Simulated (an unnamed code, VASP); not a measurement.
# Cs2SnBr6 in two plane-wave programs

Aim: how closely do two programs agree when they are given the same cell, functional and k mesh? The cell is taken from a series of runs on this material, whose earlier steps may have relaxed, scaled, displaced or heated it; both programs get it as it stands.

Method: plane waves, with VASP 6.6.1 beside it; LDA, in the unnamed code.

### 1. The starting structure

Symmetry: Fm-3m, No. 225, cubic system. Conventional cell: a = 10.986 Å, b = 10.986 Å, c = 10.986 Å, α = 90.00°, β = 90.00°, γ = 90.00°. Cs has 12 Br at 3.89 Å nearest. Sn has 6 Br at 2.63 Å nearest. Nearest to Br lie 1 Sn at 2.63 Å and 4 Cs at 3.89 Å. Farther neighbours and most contacts between anions are not listed.

### 2. The unnamed code: G0W0 gap, LDA

The unnamed code runs on its default PAW (the set named soft_2) files.

Quasiparticle shifts depend on high empty states and on the cores, so they are the hardest test of two PAW sets.

Input file input.yaml:

```yaml
crystal:
  lattice:
    - [0.0, 5.4931416073, 5.4931416073]
    - [5.4931416073, 0.0, 5.4931416073]
    - [5.4931416073, 5.4931416073, 0.0]
  atoms:
    - { symbol: Cs, position: [0.75, 0.75, 0.75] }
    - { symbol: Cs, position: [0.25, 0.25, 0.25] }
    - { symbol: Sn, position: [0.0, 0.0, 0.0] }
    - { symbol: Br, position: [0.23935161, 0.23935161, 0.76064839] }
    - { symbol: Br, position: [0.76064839, 0.76064839, 0.23935161] }
    - { symbol: Br, position: [0.76064839, 0.23935161, 0.23935161] }
    - { symbol: Br, position: [0.23935161, 0.76064839, 0.23935161] }
    - { symbol: Br, position: [0.23935161, 0.76064839, 0.76064839] }
    - { symbol: Br, position: [0.76064839, 0.23935161, 0.76064839] }
kpoints:
  mp_grid: { grid: [2, 2, 2] }
hamiltonian:
  xc: lda
scf:
  occupations: { method: fixed }
gw:
  n_empty_bands: 101
  ecut_chi: 141.5
  qp_bands: [v2, c2]
  qp_kpoints: [[0.0, 0.0, 0.0]]
  screening: { model: contour_deformation }
```

Command:

```bash
$ dft run input.yaml --threads 8 --pin off --max-ram 14745MiB --backend cpu --events-out ev --progress --plain --runs-dir out
```

Numbers of over 12 decimals in the logs are rounded to 6 here.

The program printed:

```text
Engine: dft, aarch64-unknown-linux-gnu
Pseudopotentials: kind: paw
Pseudopotential: Cs, paw, valence charge 9, recommended cutoff 420 eV (normal), Cs.paw
Pseudopotential: Sn, paw, valence charge 14, recommended cutoff 420 eV (normal), Sn.paw
Pseudopotential: Br, paw, valence charge 7, recommended cutoff 420 eV (normal), Br.paw
Functional definition: SPW92
  exchange = slater_x
  correlation = pw_c
Crystal: 9 atoms, lattice volume = 331.507 Å³
Basis set: ecut = 420 eV, 6423 PW (Γ)
Bands: 46, of which v1, the nominal top of the filled ones, is band 37 counted from 1 (36 counted from 0)
Symmetry: 48 space group operations
Space group: Fm-3m (ITA 225), of the structure as read, at distance tolerance 6.9e-5 Å
k-points: 3 of 8
Non-local potential: Cs, projectors of the file, l = 0: 3, l = 1: 2, l = 2: 2, l = 3: 2
Non-local potential: Sn, projectors of the file, l = 0: 2, l = 1: 2, l = 2: 2, l = 3: 2
Non-local potential: Br, projectors of the file, l = 0: 2, l = 1: 2, l = 2: 2
PAW form: soft (Blöchl's): semilocal exchange-correlation on the pseudo side does not see the compensation charge
PAW frozen core: Cs, regenerated for the run's functional, and the local potential with it (the file was generated under x = pbe(κ = 0.804, μ = 0.219515), c = pbe(β = 0.066725))
PAW frozen core: Sn, regenerated for the run's functional, and the local potential with it (the file was generated under x = pbe(κ = 0.804, μ = 0.219515), c = pbe(β = 0.066725))
PAW frozen core: Br, regenerated for the run's functional, and the local potential with it (the file was generated under x = pbe(κ = 0.804, μ = 0.219515), c = pbe(β = 0.066725))
PAW one-centre angular grid: Cs, 194 points (default); XC on 64 Gauss nodes
PAW one-centre angular grid: Sn, 590 points (default); XC on 64 Gauss nodes
PAW one-centre angular grid: Br, 110 points (default); XC on 64 Gauss nodes
Initial density: superposition of atomic densities (neutral atoms: chi_scale 0, normalization atom), corrected by the library's trained network
Initial wavefunctions: pseudopotential atomic-orbital guess
Functional: x = slater, c = lda
SCF iter   1: F=—  HF=-33063.391787 eV  |F-HF|=—  |Δ(HF+E_count)|=         —  Δρ=4.29e-3  dr2=3.76e-2  ethr=1.77e-3  ⟨swp⟩=5.0  Hψ=549  notcnv=0  defer=18
preconditioner: auto → Resta (q_TF=auto, 2.125 Å⁻¹)  ε∞=3.2  [insulator: Δε(μ)=1.199 eV  Ē_g=10.671 eV  n_scr=58 (ndim 8)  ℏωp=15.8 eV  f_vac=0.030  ε∞_Penn≈3.2]
SCF iter   2: F=—  HF=-33063.388356 eV  |F-HF|=—  |Δ(HF+E_count)|=   3.43e-3  Δρ=2.22e-3  dr2=1.13e-2  ethr=5.08e-5  ⟨swp⟩=2.7  Hψ=281  notcnv=0  defer=20
SCF iter   3: F=—  HF=-33063.386293 eV  |F-HF|=—  |Δ(HF+E_count)|=   2.06e-3  Δρ=2.91e-4  dr2=7.67e-4  ethr=1.53e-5  ⟨swp⟩=3.0  Hψ=268  notcnv=0  defer=20
SCF iter   4: F=—  HF=-33063.386159 eV  |F-HF|=—  |Δ(HF+E_count)|=   1.34e-4  Δρ=1.20e-4  dr2=7.94e-5  ethr=1.04e-6  ⟨swp⟩=2.0  Hψ=199  notcnv=0  defer=21
SCF iter   5: F=—  HF=-33063.386155 eV  |F-HF|=—  |Δ(HF+E_count)|=   3.40e-6  Δρ=4.87e-5  dr2=1.01e-5  ethr=1.07e-7  ⟨swp⟩=2.3  Hψ=244  notcnv=0  defer=17
SCF iter   6: F=—  HF=-33063.386157 eV  |F-HF|=—  |Δ(HF+E_count)|=   1.16e-6  Δρ=1.36e-5  dr2=9.37e-7  ethr=1.37e-8  ⟨swp⟩=2.0  Hψ=244  notcnv=0  defer=17
SCF iter   7: F=-33063.386157 eV  HF=-33063.386157 eV  |F-HF|=2.26e-8  |Δ(HF+E_count)|=   1.36e-7  Δρ=2.74e-6  dr2=5.39e-8  ethr=1.35e-10  ⟨swp⟩=16.3  Hψ=827  notcnv=0
SCF 1 converged in 7 iterations: F = -33063.386157 eV  dr2 = 5.39e-8
  greatest PAW one-centre occupation: 0.994 electrons in one spin orbital (limit 2), on the Sn atom at site 2 (counted from 0), in its partial waves of l = 2
NSCF: frozen V_eff on 3 k-points
G₀W₀ screening: q 1/3
[... further progress lines ...]
NSCF: frozen V_eff on 1 k-points
NSCF: frozen V_eff on 1 k-points
SCF converged after 7 iterations
Free energy (F): -33063.386157 eV
Harris-Foulkes:  -33063.386157 eV  (|F-HF|=2.26e-8)
Internal energy: -33063.386157 eV  (E = F + TS)
E sigma→0 (E₀):  -33063.386157 eV
Fermi energy:    2.238090 eV
--- Per-component energies (eV) ---
  E_band       = -411.646011
  E_kinetic    = 1275.229446
  E_local      = -3737.960530  (includes V_loc(G=0)·N_el)
  E_nonlocal   = 469.783300
  E_hartree    = 1521.899797
  E_xc         = -2289.065971
  E_vxc        = -977.924389  (∫ρ·V_xc dr)
  E_paw        = -26771.591559  (= ΣΔE_a)
  E_vpaw       = -484.575377  (= ΣTr[D̂ρ^β])
  E_aug_tail   = -0.000004  (compensation charges beyond the density's cutoff)
  E_ewald      = -3533.885714
  E_core_change = 2.205079  (= ΣΔE_core)
  E_smearing   = -0.000000  (= −TS)
  E_closure    = 0.000000  (closes the sum)
  Σ components = -33063.386157   (vs F -33063.386157, Δ=0.00e0)
--- Band table (eV) ---
  k-point 0: bands = [... 33 lower, 1.8257, 2.2381, 2.2381, 2.2381, 3.4677, 6.9133, 7.2662, 7.2662, ... 5 higher]
  k-point 1: bands = [... 33 lower, 1.7892, 1.9814, 1.9979, 1.9979, 4.3378, 6.9247, 8.2047, 8.4611, ... 5 higher]
  k-point 2: bands = [... 33 lower, 1.5659, 1.6048, 1.6048, 2.2168, 4.5825, 8.0541, 8.0541, 8.3738, ... 5 higher]
--- G₀W₀: contour deformation, 6 samples at zero and on the imaginary axis and 2 off it, 8 q-points, 101 empty bands' worth ---
  eigenvalues of the whole cell's RPA ε∞ on this k-mesh (on a slab, of 1 + 4πα/V) = 3.8099, 3.8099, 3.8099; static W/v taken at q = 0 is 0.262476
    ik  band        ε_KS         Σx   Σc(E_QP)       V_xc       Z   E_QP_lin       E_QP  E_QP is
     0    36      2.2381   -20.0251     3.2142   -16.4202  0.7563     1.8421     1.8475  root
     0    37      2.2381   -20.0251     3.2142   -16.4202  0.7563     1.8421     1.8475  root
     0    38      3.4677   -11.0844    -2.0587   -14.8694  0.7864     5.2013     5.1939  root
     0    39      6.9133    -4.5767    -3.1387    -9.0618  0.8215     8.2836     8.2596  root
```

Wall time 9.8 s (8 threads of Arm Neoverse V2, shared host); peak memory 0.79 GiB.

Reading the cycles: dr2 is the Hartree energy of the density residual (eV), the measure of convergence; HF is the Harris–Foulkes estimate of the energy, which meets the free energy F at convergence.

### 3. VASP: G0W0 gap, LDA

The same cell, functional (in two slightly different forms) and mesh now go to VASP, with its own data sets.

Lines of VASP's logs that name or quote its potential files are left out.

The run reads the wave functions of an earlier VASP run, which isn't shown here.

Input file INCAR:

```
SYSTEM = Cs2SnBr6
PREC = Accurate
ENCUT = 300
ISMEAR = 0
SIGMA = 0.01
LREAL = .FALSE.
GGA = CA
NBANDS = 138
ALGO = EVGW0
NELMGW = 1
ENCUTGW = 141.5
NOMEGA = 64
PRECFOCK = Fast
NBANDSGW = 45
LWAVE = .FALSE.
LCHARG = .FALSE.
```

Input file POSCAR:

```
Cs2SnBr6
1.0
    0.0000000000      5.4931416073      5.4931416073
    5.4931416073      0.0000000000      5.4931416073
    5.4931416073      5.4931416073      0.0000000000
Cs Sn Br
2 1 6
Direct
    0.7500000000      0.7500000000      0.7500000000
    0.2500000000      0.2500000000      0.2500000000
    0.0000000000      0.0000000000      0.0000000000
    0.2393516100      0.2393516100      0.7606483900
    0.7606483900      0.7606483900      0.2393516100
    0.7606483900      0.2393516100      0.2393516100
    0.2393516100      0.7606483900      0.2393516100
    0.2393516100      0.7606483900      0.7606483900
    0.7606483900      0.2393516100      0.7606483900
```

Input file KPOINTS:

```
Automatic mesh
0
Gamma
2 2 2
0 0 0
```

PAW data sets: Cs_sv_GW, Sn_d_GW and Br_GW (LDA family, release 64).

Command:

```bash
$ export OMP_NUM_THREADS=4
$ mpirun -np 1 vasp_std
```

The program printed:

```text
[banner, memory and clock lines left out]
running    1 mpi-ranks, on    1 nodes
 distrk:  each k-point on    1 cores,    1 groups
 distr:  one band on    1 cores,    1 groups
 Offloading initialized ...    1 GPUs detected
 POSCAR found type information on POSCAR CsSnBr
 POSCAR found :  3 types and       9 ions
|                                                                             |
|           W    W    AA    RRRRR   N    N  II  N    N   GGGG   !!!           |
|           W    W   A  A   R    R  NN   N  II  NN   N  G    G  !!!           |
|           W    W  A    A  R    R  N N  N  II  N N  N  G       !!!           |
|           W WW W  AAAAAA  RRRRR   N  N N  II  N  N N  G  GGG   !            |
|           WW  WW  A    A  R   R   N   NN  II  N   NN  G    G                |
|           W    W  A    A  R    R  N    N  II  N    N   GGGG   !!!           |
|                                                                             |
|     The default for ENCUTGWSOFT is different in this version of VASP.       |
|     please manually set ENCUTGWSOFT =141.5 in the INCAR file.               |
|                                                                             |

 LDA part: xc-table for (Slater(with rela. corr.)+CA(PZ))
 , standard interpolation
 found WAVECAR, reading the header
 POSCAR, INCAR and KPOINTS ok, starting setup
 FFT: planning ... GRIDC
 FFT: planning ... GRID_SOFT
 FFT: planning ... GRID
 reading WAVECAR
 the WAVECAR file was read successfully
 initial charge from wavefunction

 The Fermi energy was updated, please check that it is located mid-gap
 values below the HOMO (VB) or above the LUMO (CB) will cause erroneous energies
 E-fermi :   0.6329

 calculate exact exchange contribution
 the WAVEDER file was read successfully
energies w=
    0.000    0.000    0.544    0.000    1.087    0.000    1.628    0.000
    2.165    0.000    2.698    0.000    3.225    0.000    3.746    0.000
    4.261    0.000    4.768    0.000    5.269    0.000    5.763    0.000
    6.250    0.000    6.730    0.000    7.204    0.000    7.673    0.000
    8.137    0.000    8.597    0.000    9.053    0.000    9.507    0.000
    9.959    0.000   10.410    0.000   10.862    0.000   11.314    0.000
   11.770    0.000   12.228    0.000   12.692    0.000   13.162    0.000
   13.639    0.000   14.125    0.000   14.623    0.000   15.133    0.000
   15.658    0.000   16.199    0.000   16.760    0.000   17.343    0.000
   17.951    0.000   18.589    0.000   19.259    0.000   19.966    0.000
   20.716    0.000   21.516    0.000   22.371    0.000   23.292    0.000
   24.288    0.000   25.372    0.000   26.557    0.000   27.864    0.000
   29.313    0.000   30.933    0.000   32.758    0.000   34.835    0.000
   37.222    0.000   39.997    0.000   43.265    0.000   47.172    0.000
   51.928    0.000   57.842    0.000   65.392    0.000   75.356    0.000
   89.095    0.000  109.223    0.000  141.477    0.000  201.384    0.000
 responsefunction array rank=    1266
 LDA part: xc-table for (Slater(with rela. corr.)+CA(PZ))
 , standard interpolation

 allocating  64 responsefunctions rank=  1266
 shmem allocating  64 responsefunctions rank=  1266
 response function shared by NCSHMEM nodes    1
 Doing            64  frequencies on each core in blocks of            64
NQ=   1    0.0000    0.0000    0.0000,
|.........|.........|.........|.........|.........|.........|.........|.........
 performed         97000 updates of chi_q(r,r)
 total number of BLAS operations       1199.60 Gflops
NQ=   2    0.5000    0.0000    0.0000,
|.........|.........|.........|.........|.........|.........|.........|.........
 performed        256000 updates of chi_q(r,r)
 total number of BLAS operations       3220.96 Gflops
NQ=   3    0.5000    0.5000    0.0000,
|.........|.........|.........|.........|.........|.........|.........|.........
 performed        402000 updates of chi_q(r,r)
 total number of BLAS operations       5102.36 Gflops
 resolving degeneracies of screened two electron integrals

 calculate QP shifts <psi_nk| G(iteration)W_0 |psi_nk>: iteration 1
 entering main loop
```

Parts of OUTCAR (step 3):

```text
ion  position               nearest neighbor table
   1  0.750  0.750  0.750-
   2  0.250  0.250  0.250-
   3  0.000  0.000  0.000-   4 2.63   5 2.63   6 2.63   7 2.63   8 2.63   9 2.63
   4  0.239  0.239  0.761-   3 2.63
   5  0.761  0.761  0.239-   3 2.63
   6  0.761  0.239  0.239-   3 2.63
   7  0.239  0.761  0.239-   3 2.63
   8  0.239  0.761  0.761-   3 2.63
   9  0.761  0.239  0.761-   3 2.63

  LATTYP: Found a face centered cubic cell.
 ALAT       =    10.9862832146

 Subroutine GETGRP returns: Found 48 space group operations
 (whereof 48 operations were pure point group operations)

The static configuration has the point symmetry O_h .

 Found      3 irreducible k-points:

   k-points           NKPTS =      3   k-points in BZ     NKDIM =      8   number of bands    NBANDS=    138

   dimension x,y,z NGX =    48 NGY =   48 NGZ =   48
   dimension x,y,z NGXF=    96 NGYF=   96 NGZF=   96

   ENCUT  =  300.0 eV  22.05 Ry    4.70 a.u.  10.97 10.97 10.97*2*pi/ulx,y,z

   NELECT =      74.0000    total number of electrons

  energy-cutoff  :      300.00
  volume of cell :      331.51
      direct lattice vectors                 reciprocal lattice vectors
     0.000000000  5.493141607  5.493141607    -0.091022594  0.091022594  0.091022594
     5.493141607  0.000000000  5.493141607     0.091022594 -0.091022594  0.091022594
     5.493141607  5.493141607  0.000000000     0.091022594  0.091022594 -0.091022594

 k-points in reciprocal lattice and weights: Automatic mesh
   0.00000000  0.00000000  0.00000000       0.125
   0.50000000  0.00000000  0.00000000       0.500
   0.50000000  0.50000000  0.00000000       0.375

 E-fermi :   0.6329

 QP shifts <psi_nk| G(iteration)W_0 |psi_nk>: iteration 1
 for sc-GW calculations column KS-energies equals QP-energies in previous step
 and V_xc(KS)=  KS-energies - (<T + V_ion + V_H > + <T+V_H+V_ion>^1  + <V_x>^1)
 k-point   1 :       0.0000    0.0000    0.0000
  band No.  KS-energies  QP-energies   sigma(KS)   V_xc(KS)     V^pw_x(r,r')   Z            occupation Imag(sigma)
    ...
     34      -0.4026      -0.7916     -13.5177     -12.9999     -16.5132       0.7514       2.0000       0.0948
     35       0.0113      -0.4157     -13.6792     -13.1140     -16.7490       0.7554       2.0000       0.0929
     36       0.0113      -0.4157     -13.6792     -13.1140     -16.7490       0.7554       2.0000       0.0929
     37       0.0113      -0.4157     -13.6792     -13.1140     -16.7490       0.7554       2.0000       0.0929
     38       1.2544       2.9409      -9.4029     -11.5575      -7.8164       0.7828       0.0000      -0.0410
     39       4.6929       6.0548      -5.9550      -7.6241      -3.1587       0.8159       0.0000      -0.0723
     40       5.0300       6.7761      -7.6547      -9.8337      -5.0392       0.8013       0.0000      -0.0780
     41       5.0300       6.7761      -7.6547      -9.8337      -5.0392       0.8013       0.0000      -0.0780
    ...

 k-point   2 :       0.5000    0.0000    0.0000
  band No.  KS-energies  QP-energies   sigma(KS)   V_xc(KS)     V^pw_x(r,r')   Z            occupation Imag(sigma)
    ...
     34      -0.4393      -0.8502     -13.4246     -12.8768     -16.4398       0.7500       2.0000       0.0969
     35      -0.2458      -0.7220     -13.4779     -12.8440     -16.5586       0.7512       2.0000       0.0965
     36      -0.2297      -0.6245     -13.5249     -13.0004     -16.5080       0.7526       2.0000       0.0931
     37      -0.2297      -0.6245     -13.5249     -13.0004     -16.5080       0.7526       2.0000       0.0931
     38       2.1255       4.0413     -10.2098     -12.6591      -8.6228       0.7822       0.0000      -0.0485
     39       4.6899       6.3556      -7.6121      -9.6980      -4.9911       0.7986       0.0000      -0.0767
     40       5.9772       7.4559      -6.2170      -8.0462      -3.4046       0.8084       0.0000      -0.0776
     41       6.2243       8.2475      -8.5927     -11.1833      -5.9063       0.7810       0.0000      -0.0951
    ...

 k-point   3 :       0.5000    0.5000    0.0000
  band No.  KS-energies  QP-energies   sigma(KS)   V_xc(KS)     V^pw_x(r,r')   Z            occupation Imag(sigma)
    ...
     34      -0.6621      -1.2007     -13.1195     -12.3979     -16.2002       0.7464       2.0000       0.1036
     35      -0.6242      -1.0616     -13.2741     -12.6883     -16.3011       0.7467       2.0000       0.1007
     36      -0.6242      -1.0616     -13.2741     -12.6883     -16.3011       0.7467       2.0000       0.1007
     37      -0.0102      -0.4379     -13.6398     -13.0726     -16.6970       0.7542       2.0000       0.0928
     38       2.3705       4.3306     -10.4550     -12.9886      -8.8673       0.7736       0.0000      -0.0508
     39       5.8174       7.8047      -8.5067     -11.0373      -5.8193       0.7853       0.0000      -0.0965
     40       5.8174       7.8047      -8.5067     -11.0373      -5.8193       0.7853       0.0000      -0.0965
     41       6.1409       7.9511      -7.5342      -9.8294      -4.7650       0.7887       0.0000      -0.0966
    ...
```

### 4. Differences

Known differences besides the potentials themselves: the two LDA forms differ slightly; fixed occupations in the unnamed code, narrow Gaussian smearing in VASP; the cutoff is 420 eV in the unnamed code and 300 eV in VASP; VASP's log shows a relativistic correction to its local exchange, the unnamed code's none; the unnamed code integrates over frequency by contour deformation, VASP on a grid of NOMEGA points; the unnamed code's G0W0 levels solve the quasiparticle equation, VASP's are linearised. Total energies have different zeros and are not compared.

Both answers:

```tsv
quantity	unnamed code	VASP	difference
G0W0 gap on the mesh (eV)	3.35	3.36	-0.01
Kohn-Sham gap under it (eV)	1.23	1.24	-0.01
```

### 5. Summary of results

```
difference in G0W0 gap on the mesh (G0W0 gap, LDA) : -0.010 eV
```

The difference in G0W0 gap on the mesh is -0.010 eV (G0W0 gap, LDA). How closely two codes agree says nothing of how well the functional describes the real material.

[Lines on the potential files, build, host, timing and source positions are cut from VASP's logs without a mark.]

[Logs are printed without paths, hosts, clocks, repeated set-up lines and the standing remarks that a program may print on its own settings, such as how far it seeks lower states.]

[Hosts, paths, dates, database ids (printed as entryN), source tags and the programs' standing remarks are cut or masked in the printed files.]

[VASP runs that did not converge can be left out without a line of their own.]
